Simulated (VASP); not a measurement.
# MgTi (P-6m2) in VASP: single point with PBEsol

Aim: the single point of MgTi with PBEsol.

Program: VASP 6.6.1. These are calculated values, not measurements. Logs are shortened: lines on timing, memory, paths and dates and some standing lists are left out, and cuts for length are marked.

**1. The crystal as given**

Symmetry: P-6m2, No. 187, hexagonal system. The conventional cell has a = 2.894 Å, b = 2.894 Å, c = 5.259 Å, α = 90.00°, β = 90.00°, γ = 120.00°. Mg (site symmetry -6m2) is surrounded by 6 Mg at 2.89 Å and 6 Ti at 3.12 Å. Ti (site symmetry -6m2) is surrounded by 6 Ti at 2.89 Å and 6 Mg at 3.12 Å.

The cell comes from a database or a generator and needn't be the stable form of this composition.

**2. Single point, PBEsol**

INCAR

```
  ALGO = Normal
  EDIFF = 1E-7
  ENCUT = 520
  GGA = PS
  ISIF = 2
  ISMEAR = 1
  LASPH = T
  LCHARG = F
  LREAL = F
  LWAVE = F
  NBANDS = 14
  NELM = 60
  PREC = Accurate
  SIGMA = 0.1
```

KPOINTS

```
k-points
0
Gamma
  9 9 5
```

POSCAR

```
MgTi
1.0
    2.8943430000      0.0000000000      0.0000000000
   -1.4471720000      2.5065750000      0.0000000000
    0.0000000000      0.0000000000      5.2589210000
Mg Ti
1 1
Direct
    0.0000000000      0.0000000000      0.0000000000
    0.6666670000      0.3333330000      0.5000000000
```

Potentials or basis: VASP PAW PBE potentials, release 64 (Mg, Ti_sv).

Run with:

```console
$ cat potpaw_PBE.64/Mg/POTCAR potpaw_PBE.64/Ti_sv/POTCAR > POTCAR
$ mpirun -np 1 vasp_std > vasp.out
```

OUTCAR:

```text
EDIFF = 1E-7
   ENCUT = 520
   GGA = PS
   ISIF = 2
   ISMEAR = 1
   LASPH = T
   LREAL = F
   NELM = 60
   PREC = Accurate

 ion  position               nearest neighbor table
   1  0.000  0.000  0.000-   2 3.12   2 3.12   2 3.12   2 3.12   2 3.12   2 3.12
   2  0.667  0.333  0.500-   1 3.12   1 3.12   1 3.12   1 3.12   1 3.12   1 3.12

  LATTYP: Found a hexagonal cell.
 ALAT       =     2.8943430000
 C/A-ratio  =     1.8169653700

  Lattice vectors:

 A1 = (   2.8943430000,   0.0000000000,   0.0000000000)
 A2 = (  -1.4471720000,   2.5065750000,   0.0000000000)
 A3 = (   0.0000000000,   0.0000000000,   5.2589210000)

Analysis of symmetry for initial positions (statically):
=====================================================================
 Subroutine PRICEL returns:
 Original cell was already a primitive cell.

 Routine SETGRP: Setting up the symmetry group for a
 hexagonal supercell.

 Subroutine GETGRP returns: Found 12 space group operations
 (whereof 12 operations were pure point group operations)
 out of a pool of 24 trial point group operations.

The static configuration has the point symmetry D_3h.

Analysis of symmetry for dynamics (positions and initial velocities):
=====================================================================
 Subroutine PRICEL returns:
 Original cell was already a primitive cell.

 Routine SETGRP: Setting up the symmetry group for a
 hexagonal supercell.

 Subroutine GETGRP returns: Found 12 space group operations
 (whereof 12 operations were pure point group operations)
 out of a pool of 24 trial point group operations.

The dynamic configuration has the point symmetry D_3h.

 Subroutine INISYM returns: Found 12 space group operations
 (whereof 12 operations are pure point group operations),
 and found     1 'primitive' translations

----------------------------------------------------------------------------------------

                                     Primitive cell

  volume of cell :      38.1529

  direct lattice vectors                    reciprocal lattice vectors
     2.894343000  0.000000000  0.000000000     0.345501553  0.199475449  0.000000000
    -1.447172000  2.506575000  0.000000000     0.000000000  0.398950760  0.000000000
     0.000000000  0.000000000  5.258921000     0.000000000  0.000000000  0.190153075

  length of vectors
     2.894343000  2.894343626  5.258921000     0.398950846  0.398950760  0.190153075

  position of ions in fractional coordinates (direct lattice)
     0.000000000  0.000000000  0.000000000
     0.666667000  0.333333000  0.500000000

  ion indices of the primitive-cell ions
   primitive index   ion index
                 1           1
                 2           2

----------------------------------------------------------------------------------------

 KPOINTS: k-points

Automatic generation of k-mesh.
 Grid dimensions read from file:
 generate k-points for:    9    9    5

 Generating k-lattice:

  Cartesian coordinates                     Fractional coordinates (reciprocal lattice)
     0.038389061  0.022163939  0.000000000     0.111111111  0.000000000  0.000000000
     0.000000000  0.044327862  0.000000000     0.000000000  0.111111111  0.000000000
     0.000000000  0.000000000  0.038030615     0.000000000  0.000000000  0.200000000

  Length of vectors
     0.044327872  0.044327862  0.038030615

  Shift w.r.t. Gamma in fractional coordinates (k-lattice)
     0.000000000  0.000000000  0.000000000

 Subroutine IBZKPT returns following result:
 ===========================================

 Found     36 irreducible k-points:

 Following reciprocal coordinates:
            Coordinates               Weight
  0.000000  0.000000  0.000000      1.000000
  0.111111 -0.000000  0.000000      6.000000
  0.222222 -0.000000  0.000000      6.000000
  0.333333 -0.000000  0.000000      6.000000
  0.444444 -0.000000  0.000000      6.000000
  0.111111  0.111111  0.000000      6.000000
[... 16 lines left out ...]
  0.333333  0.222222  0.200000     24.000000
  0.333333  0.333333  0.200000      4.000000
 [... further k-points ...]
   k-points           NKPTS =     36   k-points in BZ     NKDIM =     36   number of bands    NBANDS=     14
   number of dos      NEDOS =    301   number of ions     NIONS =      2
   total plane-waves  NPLWV =  23040
   dimension x,y,z NGX =    24 NGY =   24 NGZ =   40
   dimension x,y,z NGXF=    48 NGYF=   48 NGZF=   80
   ions per type =               1   1
   NGX,Y,Z   is equivalent  to a cutoff of  13.79, 13.79, 12.64 a.u.
   NGXF,Y,Z  is equivalent  to a cutoff of  27.57, 27.57, 25.29 a.u.
 SYSTEM =  unknown system
   PREC   = accura    normal or accurate (medium, high low for compatibility)
   ISTART =      0    job   : 0-new  1-cont  2-samecut
   ICHARG =      2    charge: 1-file 2-atom 10-const
   ISPIN  =      1    spin polarized calculation?
   LNONCOLLINEAR =      F non collinear calculations
   LSORBIT =      F    spin-orbit coupling
   LASPH  =      T    aspherical Exc in radial PAW
   ENCUT  =  520.0 eV  38.22 Ry    6.18 a.u.   5.38  5.38  9.78*2*pi/ulx,y,z
   NELM   =     60;   NELMIN=  2; NELMDL= -5     # of ELM steps
   EDIFF  = 0.1E-06   stopping-criterion for ELM
   LREAL  =      F    real-space projection
   EDIFFG = 0.1E-05   stopping-criterion for IOM
   NSW    =      0    number of steps for IOM
   IBRION =     -1    ionic relax: 0-MD 1-quasi-New 2-CG
   NFREE  =      0    steps in history (QN), initial steepest desc. (CG)
   ISIF   =      2    stress and relaxation
   ISYM   =      2    0-nonsym 1-usesym 2-fastsym
   POTIM  = 0.5000    time-step for ionic-motion
   TEBEG  =    0.0;   TEEND  =   0.0 temperature during run
   PSTRESS=    0.0 pullay stress
   NELECT =      14.0000    total number of electrons
   NUPDOWN=      -1.0000    fix difference up-down
   EMIN   =  10.00;   EMAX   =-10.00  energy-range for DOS
   EFERMI =   0.00;   METHOD = LEGACY
   ISMEAR =     1;   SIGMA  =   0.10  broadening in eV -4-tet -1-fermi 0-gaus
   EFERMI_NEDOS =   21; number of points for ismear=-14 and -15
   IALGO  =     38    algorithm
   IMIX   =      4    mixing-type and parameters
     AMIX     =   0.40;   BMIX     =  1.00
     AMIX_MAG =   1.60;   BMIX_MAG =  1.00
  volume/ion in A,a.u.               =      19.08       128.73
  Fermi-wavevector in a.u.,A,eV,Ry     =   1.172038  2.214831 18.689960  1.373673
  Thomas-Fermi vector in A             =   2.308473
   LORBIT       =      0    0 simple, 1 ext, 2 COOP (PROOUT), +10 PAW based schemes
   GGA     = PS    functional components
   LHFCALC =     F    Hartree Fock is set to
   AEXX    =    0.0000 exact exchange contribution
   IVDW    =     0    specifies the selected vdW correction
   LEPSILON=     F    determine dielectric tensor
   LRPA    =     F    only Hartree local field effects (RPA)
 non-spin polarized calculation
 Methfessel and Paxton  Order N= 1 SIGMA  =   0.10
  energy-cutoff  :      520.00
  volume of cell :       38.15
 maximum number of plane-waves:      1063
 NGX is ok and might be reduce to    24
   NGX = 11   NGY = 11   NGZ = 19

 number of electron      13.9999996 magnetization

 Free energy of the ion-electron system (eV)
  ---------------------------------------------------
  ext. energy  EPLUGINS =         0.00000000
  ---------------------------------------------------
  free energy    TOTEN  =        -9.60072379 eV

  energy without entropy =       -9.60132129  energy(sigma->0) =       -9.60092295

 E-fermi :   5.2061     XC(G=0): -10.1509

 val. band max:        5.1646990266   @ k =   0.3333   0.3333   0.4000
 cond. band min:       5.2118250323   @ k =   0.3333   0.2222   0.4000
 fundamental gap:      0.0471260057
 Fermi energy:         5.2061251877

 k-point     1 :       0.0000    0.0000    0.0000
  band No.  band energies     occupation
      1     -51.2853      2.00000
      2     -27.7122      2.00000
      3     -27.2984      2.00000
      4     -27.2984      2.00000
      5      -1.5491      2.00000
      6       2.8708      2.00000
      7       3.8524      2.00000
      8       6.3605     -0.00000
      9       6.3605     -0.00000
     10       7.8205      0.00000
     11       7.8205      0.00000
     12       8.0751      0.00000
     13      19.4538      0.00000
     14      19.7549      0.00000

 k-point     2 :       0.1111   -0.0000    0.0000
  band No.  band energies     occupation
      1     -51.2753      2.00000
      2     -27.7026      2.00000
      3     -27.3621      2.00000
      4     -27.3129      2.00000
      5      -1.2376      2.00000
      6       3.1928      2.00000
      7       3.9068      2.00000
      8       6.1177     -0.00000
      9       6.6000     -0.00000
     10       7.7504      0.00000
     11       7.8594      0.00000
     12       8.1793      0.00000
     13      16.7576      0.00000
     14      18.7403      0.00000

 k-point     3 :       0.2222   -0.0000    0.0000
  band No.  band energies     occupation
      1     -51.2499      2.00000
      2     -27.6784      2.00000
      3     -27.5214      2.00000
      4     -27.3495      2.00000
      5      -0.3338      2.00000
      6       3.9648      2.00000
      7       4.0271      2.00000
      8       5.6822     -0.00000
      9       7.2572      0.00000
     10       7.5772      0.00000
     11       8.0677      0.00000
     12       8.4627      0.00000
     13      13.2501      0.00000
     14      17.4200      0.00000
[... 324 lines left out ...]
 k-point    23 :       0.3333    0.2222    0.2000
  band No.  band energies     occupation
      1     -51.1934      2.00000
      2     -27.7472      2.00000
      3     -27.6248      2.00000
      4     -27.5500      2.00000
      5       3.5661      2.00000
      6       4.4319      2.00000
      7       4.9116      2.00025
      8       5.4277     -0.00748
      9       6.0383     -0.00000
     10       7.8763      0.00000
     11       8.5152      0.00000
     12      10.2674      0.00000
     13      11.1944      0.00000
     14      12.4245      0.00000

 k-point    24 :       0.3333    0.3333    0.2000
  band No.  band energies     occupation
      1     -51.1883      2.00000
      2     -27.6686      2.00000
      3     -27.6677      2.00000
      4     -27.6200      2.00000
      5       4.6283      2.00000
      6       4.7844      2.00000
      7       5.1296      1.96126
      8       5.1612      1.68173
      9       5.2598      0.22040
     10       7.9425      0.00000
     11       8.3813      0.00000
     12       9.8108      0.00000
     13      11.6552      0.00000
     14      12.4908      0.00000

 [... further k-points ...]
[... 5 lines left out ...]
  --------------------------------------------------------------------------------------
  -------------------------------------------------------------------------------------
  Total       -0.5443797     -0.5443799     -0.3949349      0.0000001     -0.0000000      0.0000000
  in kB      -22.8604700    -22.8604779    -16.5847441      0.0000046     -0.0000000      0.0000000
  external PRESSURE =     -20.7685640 kB  Pullay stress =       0.0000000 kB

 VOLUME and BASIS-vectors are now :
 -----------------------------------------------------------------------------
  energy-cutoff  :      520.00
  volume of cell :       38.15
      direct lattice vectors                 reciprocal lattice vectors
     2.894343000  0.000000000  0.000000000     0.345501553  0.199475449  0.000000000
    -1.447172000  2.506575000  0.000000000     0.000000000  0.398950760  0.000000000
     0.000000000  0.000000000  5.258921000     0.000000000  0.000000000  0.190153075

 POSITION                                       TOTAL-FORCE (eV/Angst)
 -----------------------------------------------------------------------------------
      0.00000      0.00000      0.00000         0.000000     -0.000000      0.000000
      1.44717      0.83552      2.62946        -0.000000      0.000000      0.000000
 -----------------------------------------------------------------------------------
    total drift:                               -0.002738      0.001580      0.000000

  FREE ENERGIE OF THE ION-ELECTRON SYSTEM (eV)
  ---------------------------------------------------
  free  energy   TOTEN  =        -9.6007237856 eV

  energy  without entropy=       -9.6013212873  energy(sigma->0) =       -9.60092295
```

Run time: 13 s. Hardware: 1 thread of AMD EPYC 9R45 (Zen 5), shared host; peak memory 0.14 GiB.

Results:

- Free energy: -9.6007 eV
- Pressure: -2.1 GPa
- Band gap on the k mesh: none (metal or under the smearing width)

Stress tensor (GPa, compression positive):
```
-2.29  0.00  0.00
 0.00 -2.29  0.00
 0.00  0.00 -1.66
```

Levels at points of the mesh, in eV from the Fermi level:
| k point | band 5 | band 6 | band 7 | band 8 | band 9 | band 10 |
| --- | --- | --- | --- | --- | --- | --- |
| (0.00, 0.00, 0.00) | -6.76 | -2.34 | -1.35 | 1.15 | 1.15 | 2.61 |

Caveat: the PAW data sets were made with another functional, which shifts forces and pressure a little.
